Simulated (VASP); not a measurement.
# NaHg3 (Pm-3m) in VASP: single point with r2SCAN

Aim: the single point of NaHg3 with r2SCAN.

Program: VASP 6.6.1. These are calculated values, not measurements. Logs are shortened: lines on timing, memory, paths and dates and some standing lists are left out, and cuts for length are marked.

## Step 1: The cell of the first run

It takes space group Pm-3m (No. 221, cubic). The conventional cell has a = 4.628 Å, b = 4.628 Å, c = 4.628 Å, α = 90.00°, β = 90.00°, γ = 90.00°. Na (site symmetry m-3m) has 12 Hg at 3.27 Å within 4.3 Å. Within 4.3 Å of Hg (site symmetry 4/mmm) lie 4 Na at 3.27 Å and 8 Hg at 3.27 Å.

## Step 2: Single point, r2SCAN

The input, POSCAR:

```
NaHg3
1.0
    4.6279845217      0.0000000000      0.0000000000
    0.0000000000      4.6279845217      0.0000000000
    0.0000000000      0.0000000000      4.6279845217
Na Hg
1 3
Direct
    0.0000000000      0.0000000000      0.0000000000
    0.0000000000      0.5000000000      0.5000000000
    0.5000000000      0.0000000000      0.5000000000
    0.5000000000      0.5000000000      0.0000000000
```

The input, INCAR.step1:

```
SYSTEM = NaHg3
  ALGO = Normal
  EDIFF = 1E-4
  ENCUT = 520
  GGA = PE
  ISMEAR = 1
  LASPH = .TRUE.
  LCHARG = .FALSE.
  LREAL = .FALSE.
  LWAVE = .TRUE.
  NBANDS = 30
  NELM = 100
  PREC = Accurate
  SIGMA = 0.02
```

The input, INCAR.step2:

```
SYSTEM = NaHg3
  ALGO = Normal
  EDIFF = 1E-6
  ENCUT = 520
  ISIF = 2
  ISMEAR = 1
  ISTART = 1
  LASPH = .TRUE.
  LCHARG = .FALSE.
  LMIXTAU = .TRUE.
  LREAL = .FALSE.
  LWAVE = .FALSE.
  METAGGA = R2SCAN
  NBANDS = 30
  NELM = 100
  PREC = Accurate
  SIGMA = 0.02
```

The input, KPOINTS:

```
k-points
0
G
  10 10 10
  0 0 0
```

Potentials or basis: VASP PAW PBE potentials, release 64 (Na_pv, Hg).

Command:

```console
cat potpaw_PBE.64/Na_pv/POTCAR potpaw_PBE.64/Hg/POTCAR > POTCAR
cp INCAR.step1 INCAR
mpirun -np 1 vasp_std > vasp.out
cp INCAR.step2 INCAR
mpirun -np 1 vasp_std > vasp.out
```

OUTCAR:

```text
SYSTEM = NaHg3
   EDIFF = 1E-6
   ENCUT = 520
   ISIF = 2
   ISMEAR = 1
   ISTART = 1
   LASPH = .TRUE.
   LREAL = .FALSE.
   METAGGA = R2SCAN
   NELM = 100
   PREC = Accurate

 ion  position               nearest neighbor table
   1  0.000  0.000  0.000-   2 3.27   3 3.27   4 3.27   2 3.27   3 3.27   2 3.27   4 3.27   2 3.27
                             3 3.27   4 3.27   3 3.27   4 3.27
   2  0.000  0.500  0.500-   1 3.27   3 3.27   4 3.27   1 3.27   4 3.27   1 3.27   3 3.27   1 3.27
                             3 3.27   4 3.27   4 3.27   3 3.27
   3  0.500  0.000  0.500-   1 3.27   2 3.27   4 3.27   1 3.27   4 3.27   2 3.27   4 3.27   4 3.27
                             1 3.27   2 3.27   1 3.27   2 3.27
   4  0.500  0.500  0.000-   1 3.27   2 3.27   3 3.27   2 3.27   3 3.27   1 3.27   3 3.27   3 3.27
                             1 3.27   2 3.27   2 3.27   1 3.27

  LATTYP: Found a simple cubic cell.
 ALAT       =     4.6279845217

  Lattice vectors:

 A1 = (   4.6279845217,   0.0000000000,   0.0000000000)
 A2 = (   0.0000000000,   4.6279845217,   0.0000000000)
 A3 = (   0.0000000000,   0.0000000000,   4.6279845217)

Analysis of symmetry for initial positions (statically):
=====================================================================
 Subroutine PRICEL returns:
 Original cell was already a primitive cell.

 Routine SETGRP: Setting up the symmetry group for a
 simple cubic supercell.

 Subroutine GETGRP returns: Found 48 space group operations
 (whereof 48 operations were pure point group operations)
 out of a pool of 48 trial point group operations.

The static configuration has the point symmetry O_h .

Analysis of symmetry for dynamics (positions and initial velocities):
=====================================================================
 Subroutine PRICEL returns:
 Original cell was already a primitive cell.

 Routine SETGRP: Setting up the symmetry group for a
 simple cubic supercell.

 Subroutine GETGRP returns: Found 48 space group operations
 (whereof 48 operations were pure point group operations)
 out of a pool of 48 trial point group operations.

The dynamic configuration has the point symmetry O_h .

 Subroutine INISYM returns: Found 48 space group operations
 (whereof 48 operations are pure point group operations),
 and found     1 'primitive' translations

----------------------------------------------------------------------------------------

                                     Primitive cell

  volume of cell :      99.1233

  direct lattice vectors                    reciprocal lattice vectors
     4.627984522  0.000000000  0.000000000     0.216076781  0.000000000  0.000000000
     0.000000000  4.627984522  0.000000000     0.000000000  0.216076781  0.000000000
     0.000000000  0.000000000  4.627984522     0.000000000  0.000000000  0.216076781

  length of vectors
     4.627984522  4.627984522  4.627984522     0.216076781  0.216076781  0.216076781

  position of ions in fractional coordinates (direct lattice)
     0.000000000  0.000000000  0.000000000
     0.000000000  0.500000000  0.500000000
     0.500000000  0.000000000  0.500000000
     0.500000000  0.500000000  0.000000000

  ion indices of the primitive-cell ions
   primitive index   ion index
                 1           1
                 2           2
                 3           3
                 4           4

----------------------------------------------------------------------------------------

 KPOINTS: k-points

Automatic generation of k-mesh.
 Grid dimensions read from file:
 generate k-points for:   10   10   10

 Generating k-lattice:

  Cartesian coordinates                     Fractional coordinates (reciprocal lattice)
     0.021607678  0.000000000  0.000000000     0.100000000  0.000000000  0.000000000
     0.000000000  0.021607678  0.000000000     0.000000000  0.100000000  0.000000000
     0.000000000  0.000000000  0.021607678     0.000000000  0.000000000  0.100000000

  Length of vectors
     0.021607678  0.021607678  0.021607678

  Shift w.r.t. Gamma in fractional coordinates (k-lattice)
     0.000000000  0.000000000  0.000000000

 Subroutine IBZKPT returns following result:
 ===========================================

 Found     56 irreducible k-points:

 Following reciprocal coordinates:
            Coordinates               Weight
  0.000000  0.000000  0.000000      1.000000
  0.100000  0.000000  0.000000      6.000000
  0.200000  0.000000  0.000000      6.000000
  0.300000  0.000000  0.000000      6.000000
  0.400000  0.000000  0.000000      6.000000
  0.500000  0.000000  0.000000      3.000000
[... 16 lines left out ...]
  0.200000  0.100000  0.100000     24.000000
  0.300000  0.100000  0.100000     24.000000
 [... further k-points ...]
   k-points           NKPTS =     56   k-points in BZ     NKDIM =     56   number of bands    NBANDS=     30
   number of dos      NEDOS =    301   number of ions     NIONS =      4
   total plane-waves  NPLWV =  46656
   dimension x,y,z NGX =    36 NGY =   36 NGZ =   36
   dimension x,y,z NGXF=    72 NGYF=   72 NGZF=   72
   ions per type =               1   3
   NGX,Y,Z   is equivalent  to a cutoff of  12.93, 12.93, 12.93 a.u.
   NGXF,Y,Z  is equivalent  to a cutoff of  25.86, 25.86, 25.86 a.u.
 SYSTEM =  NaHg3
   PREC   = accura    normal or accurate (medium, high low for compatibility)
   ISTART =      1    job   : 0-new  1-cont  2-samecut
   ICHARG =      0    charge: 1-file 2-atom 10-const
   ISPIN  =      1    spin polarized calculation?
   LNONCOLLINEAR =      F non collinear calculations
   LSORBIT =      F    spin-orbit coupling
   LASPH  =      T    aspherical Exc in radial PAW
   ENCUT  =  520.0 eV  38.22 Ry    6.18 a.u.   8.60  8.60  8.60*2*pi/ulx,y,z
   NELM   =    100;   NELMIN=  2; NELMDL=  0     # of ELM steps
   EDIFF  = 0.1E-05   stopping-criterion for ELM
   LREAL  =      F    real-space projection
   EDIFFG = 0.1E-04   stopping-criterion for IOM
   NSW    =      0    number of steps for IOM
   IBRION =     -1    ionic relax: 0-MD 1-quasi-New 2-CG
   NFREE  =      0    steps in history (QN), initial steepest desc. (CG)
   ISIF   =      2    stress and relaxation
   ISYM   =      2    0-nonsym 1-usesym 2-fastsym
   POTIM  = 0.5000    time-step for ionic-motion
   TEBEG  =    0.0;   TEEND  =   0.0 temperature during run
   PSTRESS=    0.0 pullay stress
   NELECT =      43.0000    total number of electrons
   NUPDOWN=      -1.0000    fix difference up-down
   EMIN   =  10.00;   EMAX   =-10.00  energy-range for DOS
   EFERMI =   0.00;   METHOD = LEGACY
   ISMEAR =     1;   SIGMA  =   0.02  broadening in eV -4-tet -1-fermi 0-gaus
   EFERMI_NEDOS =   21; number of points for ismear=-14 and -15
   IALGO  =     38    algorithm
   IMIX   =      4    mixing-type and parameters
     AMIX     =   0.40;   BMIX     =  1.00
     AMIX_MAG =   1.60;   BMIX_MAG =  1.00
  volume/ion in A,a.u.               =      24.78       167.23
  Fermi-wavevector in a.u.,A,eV,Ry     =   1.239288  2.341916 20.896317  1.535836
  Thomas-Fermi vector in A             =   2.373778
   LORBIT       =      0    0 simple, 1 ext, 2 COOP (PROOUT), +10 PAW based schemes
   METAGGA = R2SCAN    functional components
   LHFCALC =     F    Hartree Fock is set to
   AEXX    =    0.0000 exact exchange contribution
   IVDW    =     0    specifies the selected vdW correction
   LEPSILON=     F    determine dielectric tensor
   LRPA    =     F    only Hartree local field effects (RPA)
 non-spin polarized calculation
 Methfessel and Paxton  Order N= 1 SIGMA  =   0.02
  energy-cutoff  :      520.00
  volume of cell :       99.12
 maximum number of plane-waves:      2721
 NGX is ok and might be reduce to    36
   NGX = 17   NGY = 17   NGZ = 17

 number of electron      43.0000006 magnetization

 Free energy of the ion-electron system (eV)
  ---------------------------------------------------
  ext. energy  EPLUGINS =         0.00000000
  ---------------------------------------------------
  free energy    TOTEN  =      -152.46290675 eV

  energy without entropy =     -152.46262109  energy(sigma->0) =     -152.46281153

 E-fermi :   2.3386     XC(G=0): -10.4104

 val. band max:        2.3335020209   @ k =   0.5000   0.3000   0.2000
 cond. band min:       2.3454194576   @ k =   0.4000   0.3000   0.2000
 fundamental gap:      0.0119174367
 Fermi energy:         2.3386233564

 k-point     1 :       0.0000    0.0000    0.0000
  band No.  band energies     occupation
      1     -23.4774      2.00000
      2     -23.4774      2.00000
      3     -23.4774      2.00000
      4      -6.3344      2.00000
      5      -5.8324      2.00000
      6      -5.8324      2.00000
[... 22 lines left out ...]
     29      10.6952      0.00000
     30      10.6952      0.00000

 k-point     2 :       0.1000    0.0000    0.0000
  band No.  band energies     occupation
      1     -23.4777      2.00000
      2     -23.4774      2.00000
      3     -23.4774      2.00000
      4      -6.2685      2.00000
      5      -5.8232      2.00000
      6      -5.8039      2.00000
[... 22 lines left out ...]
     29      10.3002      0.00000
     30      10.6132      0.00000

 k-point     3 :       0.2000    0.0000    0.0000
  band No.  band energies     occupation
      1     -23.4783      2.00000
      2     -23.4774      2.00000
      3     -23.4774      2.00000
      4      -6.0924      2.00000
      5      -5.7983      2.00000
      6      -5.7202      2.00000
[... 22 lines left out ...]
     29       9.5502      0.00000
     30      10.6777      0.00000

 k-point     4 :       0.3000    0.0000    0.0000
  band No.  band energies     occupation
      1     -23.4792      2.00000
      2     -23.4775      2.00000
      3     -23.4775      2.00000
      4      -5.8743      2.00000
      5      -5.7650      2.00000
      6      -5.6359      2.00000
[... 22 lines left out ...]
     29      10.0211      0.00000
     30      10.9924      0.00000

 k-point     5 :       0.4000    0.0000    0.0000
  band No.  band energies     occupation
      1     -23.4798      2.00000
      2     -23.4775      2.00000
      3     -23.4775      2.00000
      4      -5.7357      2.00000
      5      -5.7000      2.00000
      6      -5.6186      2.00000
[... 22 lines left out ...]
     29      11.4044      0.00000
     30      11.4044      0.00000
[... 526 lines left out ...]
     29       9.7920      0.00000
     30      10.3101      0.00000

 k-point    22 :       0.1000    0.1000    0.1000
  band No.  band energies     occupation
      1     -23.4778      2.00000
      2     -23.4776      2.00000
      3     -23.4776      2.00000
      4      -6.1559      2.00000
      5      -5.7882      2.00000
      6      -5.7607      2.00000
[... 22 lines left out ...]
     29       9.5557      0.00000
     30      10.7968      0.00000

 k-point    23 :       0.2000    0.1000    0.1000
  band No.  band energies     occupation
      1     -23.4783      2.00000
      2     -23.4777      2.00000
      3     -23.4776      2.00000
      4      -6.0203      2.00000
      5      -5.7502      2.00000
      6      -5.6947      2.00000
[... 22 lines left out ...]
     29       9.4414      0.00000
     30      10.5748      0.00000

 k-point    24 :       0.3000    0.1000    0.1000
  band No.  band energies     occupation
      1     -23.4791      2.00000
      2     -23.4777      2.00000
      3     -23.4776      2.00000
      4      -5.8551      2.00000
      5      -5.6996      2.00000
      6      -5.5808      2.00000
[... 22 lines left out ...]
     29       9.9281      0.00000
     30      10.4662      0.00000

 [... further k-points ...]

------------------------ aborting loop because EDIFF is reached ----------------------------------------

  FORCE on cell =-STRESS in cart. coord.  units (eV):
  Direction    XX          YY          ZZ          XY          YZ          ZX
  --------------------------------------------------------------------------------------
  -------------------------------------------------------------------------------------
  Total        0.0917634      0.0917634      0.0917634      0.0000000     -0.0000000      0.0000000
  in kB        1.4832153      1.4832153      1.4832153      0.0000000     -0.0000000      0.0000000
  external PRESSURE =       1.4832153 kB  Pullay stress =       0.0000000 kB

 VOLUME and BASIS-vectors are now :
 -----------------------------------------------------------------------------
  energy-cutoff  :      520.00
  volume of cell :       99.12
      direct lattice vectors                 reciprocal lattice vectors
     4.627984522  0.000000000  0.000000000     0.216076781  0.000000000  0.000000000
     0.000000000  4.627984522  0.000000000     0.000000000  0.216076781  0.000000000
     0.000000000  0.000000000  4.627984522     0.000000000  0.000000000  0.216076781

 POSITION                                       TOTAL-FORCE (eV/Angst)
 -----------------------------------------------------------------------------------
      0.00000      0.00000      0.00000         0.000000      0.000000      0.000000
      0.00000      2.31399      2.31399         0.000000      0.000000      0.000000
      2.31399      0.00000      2.31399         0.000000      0.000000      0.000000
      2.31399      2.31399      0.00000         0.000000      0.000000      0.000000
 -----------------------------------------------------------------------------------
    total drift:                                0.000000      0.000000      0.000000

  FREE ENERGIE OF THE ION-ELECTRON SYSTEM (eV)
  ---------------------------------------------------
  free  energy   TOTEN  =      -152.4629067535 eV

  energy  without entropy=     -152.4626210894  energy(sigma->0) =     -152.46281153
```

It took 9.5 min on 1 thread of AMD EPYC 7R43 (Zen 3), shared host; peak memory 0.27 GiB.

Results:

```
Free energy            : -152.4629 eV
Pressure               : 0.1 GPa
Band gap on the k mesh : zero (an odd number of electrons rules out a gap without spin polarisation)
```

Caveat: the PAW data sets were made with another functional, which shifts forces and pressure a little; spin-orbit coupling is left out, which moves the levels of the heavy elements.
